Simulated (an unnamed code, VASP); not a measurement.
# Cross-check of CdS (P6_3mc) between VASP and the unnamed code

Aim: how closely do two programs agree when they are given the same cell, functional and k mesh? The cell is taken from a series of runs on this material, whose earlier steps may have relaxed, scaled, displaced or heated it; both programs get it as it stands.

Main program and level: unnamed code; plane waves, with VASP 6.6.1 beside it; LDA.

**1. The starting structure**

It takes space group P6_3mc (No. 186, hexagonal). The conventional cell has a = 4.169 Å, b = 4.169 Å, c = 6.780 Å, α = 90.00°, β = 90.00°, γ = 120.00°. Nearest to Cd lie 4 S at 2.55 Å. Nearest to S lie 4 Cd at 2.55 Å. Farther neighbours and most contacts between anions are not listed.

**2. The unnamed code: relaxation of cell and atoms, LDA**

The unnamed code runs on its default PAW (the set named soft_2) files.

The relaxed volume is the usual yardstick between codes: in a stiff, nearly cubic crystal its relative difference is about their pressure difference at one cell divided by the bulk modulus.

Input file input.yaml:

```yaml
crystal:
  lattice:
    - [4.1688381, 0.0, 0.0]
    - [-2.084419, 3.6103197, 0.0]
    - [0.0, 0.0, 6.7796174]
  atoms:
    - { symbol: Cd, position: [0.66666667, 0.33333333, 0.50022437] }
    - { symbol: Cd, position: [0.33333333, 0.66666667, 0.00022437] }
    - { symbol: S, position: [0.66666667, 0.33333333, 0.87677563] }
    - { symbol: S, position: [0.33333333, 0.66666667, 0.37677563] }
basis:
  ecutwfc: 420
  xc_grid: 2
hamiltonian:
  xc: lda
kpoints:
  mp_grid: { grid: [7, 7, 4] }
scf:
  occupations: { method: fermi_dirac, width: 0.01 }
  max_iter: 150
output:
  forces: true
  stress: true
relax:
  f_tol: 0.01
  max_steps: 60
  cell: {}
checkpoint:
  write: "../lda.run"
  compress: false
  write_wavefunctions: false
  write_every: 100000
```

On the command line:

```bash
dft run input.yaml --threads 1 --pin off --max-ram 2355MiB --backend cpu --events-out ev --progress --plain --runs-dir out
```

Numbers of over 12 decimals in the logs are rounded to 6 here.

Output:

```text
Engine: dft, x86_64-unknown-linux-gnu
Pseudopotentials: kind: paw
Pseudopotential: Cd, paw, valence charge 20, recommended cutoff 420 eV (normal), Cd.paw
Pseudopotential: S, paw, valence charge 6, recommended cutoff 420 eV (normal), S.paw
Functional definition: SPW92
  exchange = slater_x
  correlation = pw_c
Crystal: 4 atoms, lattice volume = 102.039 Å³
Basis set: ecut = 420 eV, 1985 PW (Γ), exchange–correlation on 60×60×96 points (8 copies of the dense FFT grid, shifted against one another)
Bands: 32, of which v1, the nominal top of the filled ones, is band 26 counted from 1 (25 counted from 0)
Symmetry: 12 space group operations
Space group: P63mc (ITA 186), of the structure as read, at distance tolerance 4.7e-5 Å
k-points: 24 of 196 (time reversal used)
Non-local potential: Cd, projectors of the file, l = 0: 3, l = 1: 2, l = 2: 2, l = 3: 1
Non-local potential: S, projectors of the file, l = 0: 2, l = 1: 2, l = 2: 2
PAW form: soft (Blöchl's): semilocal exchange-correlation on the pseudo side does not see the compensation charge
PAW frozen core: Cd, regenerated for the run's functional, and the local potential with it (the file was generated under x = pbe(κ = 0.804, μ = 0.219515), c = pbe(β = 0.066725))
PAW frozen core: S, regenerated for the run's functional, and the local potential with it (the file was generated under x = pbe(κ = 0.804, μ = 0.219515), c = pbe(β = 0.066725))
PAW one-centre angular grid: Cd, 590 points (default); XC on 64 Gauss nodes
PAW one-centre angular grid: S, 110 points (default); XC on 64 Gauss nodes
Initial density: superposition of atomic densities (neutral atoms: chi_scale 0, normalization atom), corrected by the library's trained network
Initial wavefunctions: pseudopotential atomic-orbital guess
Functional: x = slater, c = lda
SCF iter   1: F=—  HF=-17977.229945 eV  |F-HF|=—  |Δ(HF+E_count)|=         —  Δρ=8.32e-3  dr2=7.15e-2  ethr=1.77e-3  ⟨swp⟩=6.2  Hψ=3160  notcnv=0
preconditioner: auto → Resta (q_TF=auto, 2.438 Å⁻¹)  ε∞=4.8  [insulator: Δε(μ)=0.776 eV  Ē_g=11.320 eV  σ=0.010 eV  W_gap=1.00  n_scr=22 (ndim 8)  ℏωp=22.1 eV  f_vac=0.135  D(μ)=0.00/eV (n_scr^D=0)  ε∞_Penn≈4.8]
SCF iter   2: F=—  HF=-17977.210796 eV  |F-HF|=—  |Δ(HF+E_count)|=   1.91e-2  Δρ=3.41e-3  dr2=1.30e-2  ethr=1.38e-4  ⟨swp⟩=3.0  Hψ=1484  notcnv=0  defer=40
SCF iter   3: F=—  HF=-17977.206978 eV  |F-HF|=—  |Δ(HF+E_count)|=   3.82e-3  Δρ=9.51e-4  dr2=8.30e-4  ethr=2.50e-5  ⟨swp⟩=2.0  Hψ=971  notcnv=0  defer=40
SCF iter   4: F=—  HF=-17977.206833 eV  |F-HF|=—  |Δ(HF+E_count)|=   1.45e-4  Δρ=2.72e-4  dr2=1.00e-4  ethr=1.60e-6  ⟨swp⟩=2.5  Hψ=1184  notcnv=0  defer=40
SCF iter   5: F=—  HF=-17977.206839 eV  |F-HF|=—  |Δ(HF+E_count)|=   6.89e-6  Δρ=7.84e-5  dr2=8.12e-6  ethr=1.93e-7  ⟨swp⟩=2.8  Hψ=1160  notcnv=0  defer=40
SCF iter   6: F=—  HF=-17977.206862 eV  |F-HF|=—  |Δ(HF+E_count)|=   2.27e-5  Δρ=1.31e-5  dr2=3.04e-7  ethr=1.56e-8  ⟨swp⟩=2.0  Hψ=816  notcnv=0  defer=40
SCF iter   7: F=-17977.206862 eV  HF=-17977.206862 eV  |F-HF|=4.66e-9  |Δ(HF+E_count)|=   2.06e-7  Δρ=3.34e-6  dr2=1.30e-8  ethr=1.92e-10  ⟨swp⟩=4.0  Hψ=2458  notcnv=0
SCF 1 converged in 7 iterations: F = -17977.206862 eV  dr2 = 1.30e-8
  greatest PAW one-centre occupation: 1.000 electrons in one spin orbital (limit 2), on the Cd atom at site 1 (counted from 0), in its partial waves of l = 0
relax step   1: F+E_penalty+E_count = -17977.20686229 eV  Δ(F+E_penalty+E_count) = +0.000e0 eV  max|allowed force component| = 3.850e-3 eV/Å  Δτ_max = 0.0000 Å  P = -3.908 GPa  Ω = 102.039 Å³  (7 SCF iters, dr2 threshold 1.00e-7 eV, accepted)
[...]
relax step   2: F+E_penalty+E_count = -17977.29308903 eV  Δ(F+E_penalty+E_count) = -8.623e-2 eV  max|allowed force component| = 1.761e-3 eV/Å  Δτ_max = 0.0002 Å  P = +0.419 GPa  Ω = 94.819 Å³  energy of the carried Pulay correction = +7.370e-4 eV  (6 SCF iters, dr2 threshold 4.00e-7 eV, accepted)
[...]
relax step   3: F+E_penalty+E_count = -17977.29379689 eV  Δ(F+E_penalty+E_count) = -7.079e-4 eV  max|allowed force component| = 3.014e-3 eV/Å  Δτ_max = 0.0009 Å  P = -0.054 GPa  Ω = 95.473 Å³  energy of the carried Pulay correction = +6.680e-4 eV  (4 SCF iters, dr2 threshold 4.00e-7 eV, accepted)
[...]
relax step   4: F+E_penalty+E_count = -17977.29382201 eV  Δ(F+E_penalty+E_count) = -2.513e-5 eV  max|allowed force component| = 2.661e-3 eV/Å  Δτ_max = 0.0011 Å  P = -0.001 GPa  Ω = 95.398 Å³  energy of the carried Pulay correction = +6.759e-4 eV  (5 SCF iters, dr2 threshold 7.98e-9 eV, accepted)
[...]
relax step   5: F+E_penalty+E_count = -17977.29309431 eV  Δ(F+E_penalty+E_count) = +7.277e-4 eV  max|allowed force component| = 2.656e-3 eV/Å  Δτ_max = 0.0000 Å  P = +0.001 GPa  Ω = 95.398 Å³  stress off target by 1.58e-2 GPa  SCF on the basis re-selected at this cell (its energy is not comparable with the rows above)  (5 SCF iters)
basis re-selected at this cell: Δ(F+E_penalty+E_count) = +7.277e-4 eV, ΔP = +0.002 GPa vs the last step (what re-selecting the basis moved, of the pressure what is left beyond the Pulay correction that the steps carried, after the strain that the cell walked since its last selection, with what the two solves' SCF thresholds leave and, on support functions, any second-order correction that the steps lacked; it is no measure of the basis error at this ecutwfc). The dense FFT grid was sized anew with the basis: this SCF ran on 30×30×45 points, the steps before it on 30×30×48, so part of this shift can come from that change (see relax.cell in the input reference). [rest of the remark cut]
SCF converged after 5 iterations
Free energy (F): -17977.293094 eV
Harris-Foulkes:  -17977.293094 eV  (|F-HF|=0.00e0)
Internal energy: -17977.293094 eV  (E = F + TS)
E sigma→0 (E₀):  -17977.293094 eV
Fermi energy:    7.718157 eV
--- Per-component energies (eV) ---
  E_band       = -1003.629991
  E_kinetic    = 1225.798739
  E_local      = -7927.820080  (includes V_loc(G=0)·N_el)
  E_nonlocal   = 140.821803
  E_hartree    = 3634.941452
  E_xc         = -543.909326
  E_vxc        = -618.742021  (∫ρ·V_xc dr)
  E_paw        = -9032.462014  (= ΣΔE_a)
  E_vpaw       = -1093.571385  (= ΣTr[D̂ρ^β])
  E_aug_tail   = 0.000026  (compensation charges beyond the density's cutoff)
  E_ewald      = -5476.503226
  E_core_change = 1.839533  (= ΣΔE_core)
  E_smearing   = -0.000000  (= −TS)
  E_closure    = -0.000000  (closes the sum)
  Σ components = -17977.293094   (vs F -17977.293094, Δ=0.00e0)
--- Forces (eV/Å), atoms counted from 1 ---
  atom   1  Cd    -0.00000000    -0.00000000    -0.00265568
  atom   2  Cd     0.00000000     0.00000000    -0.00265568
  atom   3  S     -0.00000000    -0.00000000     0.00265559
  atom   4  S      0.00000000     0.00000000     0.00265559
  max |Σ_I F_I| component: 1.83e-7 eV/Å
--- Stress (GPa, compression-positive) ---
       -0.006157      -0.000000       0.000000
       -0.000000      -0.006157      -0.000000
        0.000000      -0.000000       0.015764
  P = ⅓ Tr σ = 0.0012 GPa (0.012 kbar)
--- Relaxed structure (4 steps of the walk, 4 accepted, 1 SCFs on fresh bases) ---
  F+E_penalty+E_count = -17977.29309431 eV   max|allowed force component| = 2.656e-3 eV/Å   (the final SCF, on the basis selected at the relaxed cell)
  cell:  # Å, volume = 95.3976 Å³
    - [4.073788, -2.8209329624631818e-8, 0]
    - [-2.036894, 3.528004, 0]
    - [0.0, 0, 6.637586]
  atoms:
    - { symbol: Cd, position: [0.666667, 0.333333, 0.500486] }
    - { symbol: Cd, position: [0.333333, 0.666667, 0.000485753] }
    - { symbol: S, position: [0.666667, 0.333333, 0.876514] }
    - { symbol: S, position: [0.333333, 0.666667, 0.376514] }
```

It took 16 s on 1 thread of Intel Xeon Platinum 8488C (Sapphire Rapids), shared host; peak memory 0.4 GiB.

The column dr2 measures how far the density is from self-consistency, as an energy; F and HF (Harris–Foulkes) agree once it is small.

**3. VASP: relaxation of cell and atoms, LDA**

The same cell, functional (in two slightly different forms), mesh and smearing now go to VASP, with its own data sets.

Lines of VASP's logs that name or quote its potential files are left out.

Input file INCAR:

```
ALGO     = Normal         # electronic algorithm
EDIFF    = 1E-6           # SCF threshold, eV
EDIFFG   = -0.01          # ionic threshold
ENCUT    = 600            # plane-wave cutoff, eV
GGA      = CA             # functional
IBRION   = 2              # ionic algorithm
ISIF     = 3              # what is computed and relaxed
ISMEAR   = -1             # smearing method
LASPH    = True           # aspherical terms in the spheres
LCHARG   = False          # write CHGCAR
LREAL    = False          # projectors in reciprocal space
LWAVE    = False          # write WAVECAR
NELM     = 100            # most SCF steps
NSW      = 80             # ionic steps
PREC     = Accurate       # precision mode
SIGMA    = 0.01           # smearing width, eV
```

Input file POSCAR:

```
CdS
1.0
    4.1688381000      0.0000000000      0.0000000000
   -2.0844190000      3.6103197000      0.0000000000
    0.0000000000      0.0000000000      6.7796174000
Cd S
2 2
Direct
    0.6666666700      0.3333333300      0.5002243700
    0.3333333300      0.6666666700      0.0002243700
    0.6666666700      0.3333333300      0.8767756300
    0.3333333300      0.6666666700      0.3767756300
```

Input file KPOINTS:

```
k-points
0
Gamma
  7 7 4
```

PAW data sets: Cd and S (LDA family, release 64).

On the command line:

```bash
mpirun -np 1 vasp_std > vasp.out
```

Output:

```text
[banner, memory and clock lines left out]
POSCAR found type information on POSCAR CdS
 POSCAR found :  2 types and       4 ions
 LDA part: xc-table for (Slater(with rela. corr.)+CA(PZ))
 , standard interpolation
 POSCAR, INCAR and KPOINTS ok, starting setup
 FFT: planning ... GRIDC
 FFT: planning ... GRID_SOFT
 FFT: planning ... GRID
 WAVECAR not read
 entering main loop
N       E                     dE             d eps       ncg     rms          rms(c)
DAV:   1     0.266274624232E+03    0.26627E+03   -0.18902E+04  1056   0.167E+03
DAV:   2     0.565905045263E+00   -0.26571E+03   -0.25934E+03  1146   0.380E+02
DAV:   3    -0.155876354008E+02   -0.16154E+02   -0.16072E+02  1266   0.916E+01
DAV:   4    -0.157814572460E+02   -0.19382E+00   -0.19364E+00  1206   0.101E+01
DAV:   5    -0.157847362225E+02   -0.32790E-02   -0.32788E-02  1302   0.126E+00    0.107E+01
DAV:   6    -0.147983432440E+02    0.98639E+00   -0.24417E+00  1390   0.167E+01    0.841E+00
DAV:   7    -0.147654461280E+02    0.32897E-01   -0.67548E-01  1224   0.494E+00    0.371E+00
DAV:   8    -0.147538743465E+02    0.11572E-01   -0.11569E-01  1280   0.357E+00    0.503E-01
DAV:   9    -0.147513885328E+02    0.24858E-02   -0.23030E-02  1398   0.193E+00    0.139E-01
DAV:  10    -0.147511879652E+02    0.20057E-03   -0.14301E-03  1354   0.409E-01    0.786E-02
DAV:  11    -0.147511979867E+02   -0.10021E-04   -0.87167E-05  1242   0.660E-02    0.896E-02
DAV:  12    -0.147512013251E+02   -0.33384E-05   -0.85468E-06  1242   0.169E-02    0.124E-01
DAV:  13    -0.147512126161E+02   -0.11291E-04   -0.90475E-05  1170   0.545E-02    0.879E-02
DAV:  14    -0.147512099422E+02    0.26739E-05   -0.23836E-06  1040   0.115E-02    0.498E-02
DAV:  15    -0.147512078462E+02    0.20960E-05   -0.27714E-06   938   0.103E-02    0.275E-02
DAV:  16    -0.147512073096E+02    0.53658E-06   -0.38104E-06  1086   0.895E-03
   1 F= -.14751207E+02 E0= -.14751207E+02  d E =-.147512E+02
       N       E                     dE             d eps       ncg     rms          rms(c)
DAV:   1    -0.172698586964E+02   -0.25187E+01   -0.51365E+01  1140   0.799E+01    0.110E+01
DAV:   2    -0.149859651216E+02    0.22839E+01   -0.72904E+00  1146   0.391E+01    0.338E+00
DAV:   3    -0.148293590552E+02    0.15661E+00   -0.81561E-01  1098   0.728E+00    0.286E+00
DAV:   4    -0.148171351926E+02    0.12224E-01   -0.32043E-02  1086   0.202E+00    0.136E+00
DAV:   5    -0.148096035389E+02    0.75317E-02   -0.92075E-03  1262   0.105E+00    0.671E-01
DAV:   6    -0.148091721304E+02    0.43141E-03   -0.23827E-03  1092   0.411E-01    0.897E-02
DAV:   7    -0.148091646729E+02    0.74575E-05   -0.13717E-04  1284   0.139E-01    0.390E-02
DAV:   8    -0.148091614232E+02    0.32497E-05   -0.10563E-05  1140   0.164E-02    0.876E-03
DAV:   9    -0.148091612189E+02    0.20429E-06   -0.75513E-07   576   0.112E-02
   2 F= -.14809161E+02 E0= -.14809161E+02  d E =-.579539E-01
       N       E                     dE             d eps       ncg     rms          rms(c)
DAV:   1    -0.149971423252E+02   -0.18798E+00   -0.39260E+00  1122   0.234E+01    0.335E+00
DAV:   2    -0.148381953720E+02    0.15895E+00   -0.44031E-01  1140   0.913E+00    0.122E+00
DAV:   3    -0.148229089524E+02    0.15286E-01   -0.45820E-02  1164   0.205E+00    0.107E+00
DAV:   4    -0.148204586971E+02    0.24503E-02   -0.27240E-03  1068   0.430E-01    0.228E-01
DAV:   5    -0.148199617113E+02    0.49699E-03   -0.17044E-03  1284   0.525E-01    0.503E-02
DAV:   6    -0.148199710754E+02   -0.93641E-05   -0.15283E-04  1092   0.113E-01    0.305E-02
DAV:   7    -0.148199716507E+02   -0.57529E-06   -0.13556E-06   756   0.102E-02
   3 F= -.14819972E+02 E0= -.14819972E+02  d E =-.687643E-01
[... lines that VASP prints between these steps are left out, but for these:]
 reached required accuracy - stopping structural energy minimisation
```

(Continued in part 2 of 2.)

[Lines on the potential files, build, host, timing and source positions are cut from VASP's logs without a mark.]

[Logs are printed without paths, hosts, clocks, repeated set-up lines and the standing remarks that a program may print on its own settings, such as how far it seeks lower states.]

[Hosts, paths, dates, database ids (printed as entryN), source tags and the programs' standing remarks are cut or masked in the printed files.]

[VASP runs that did not converge can be left out without a line of their own.]
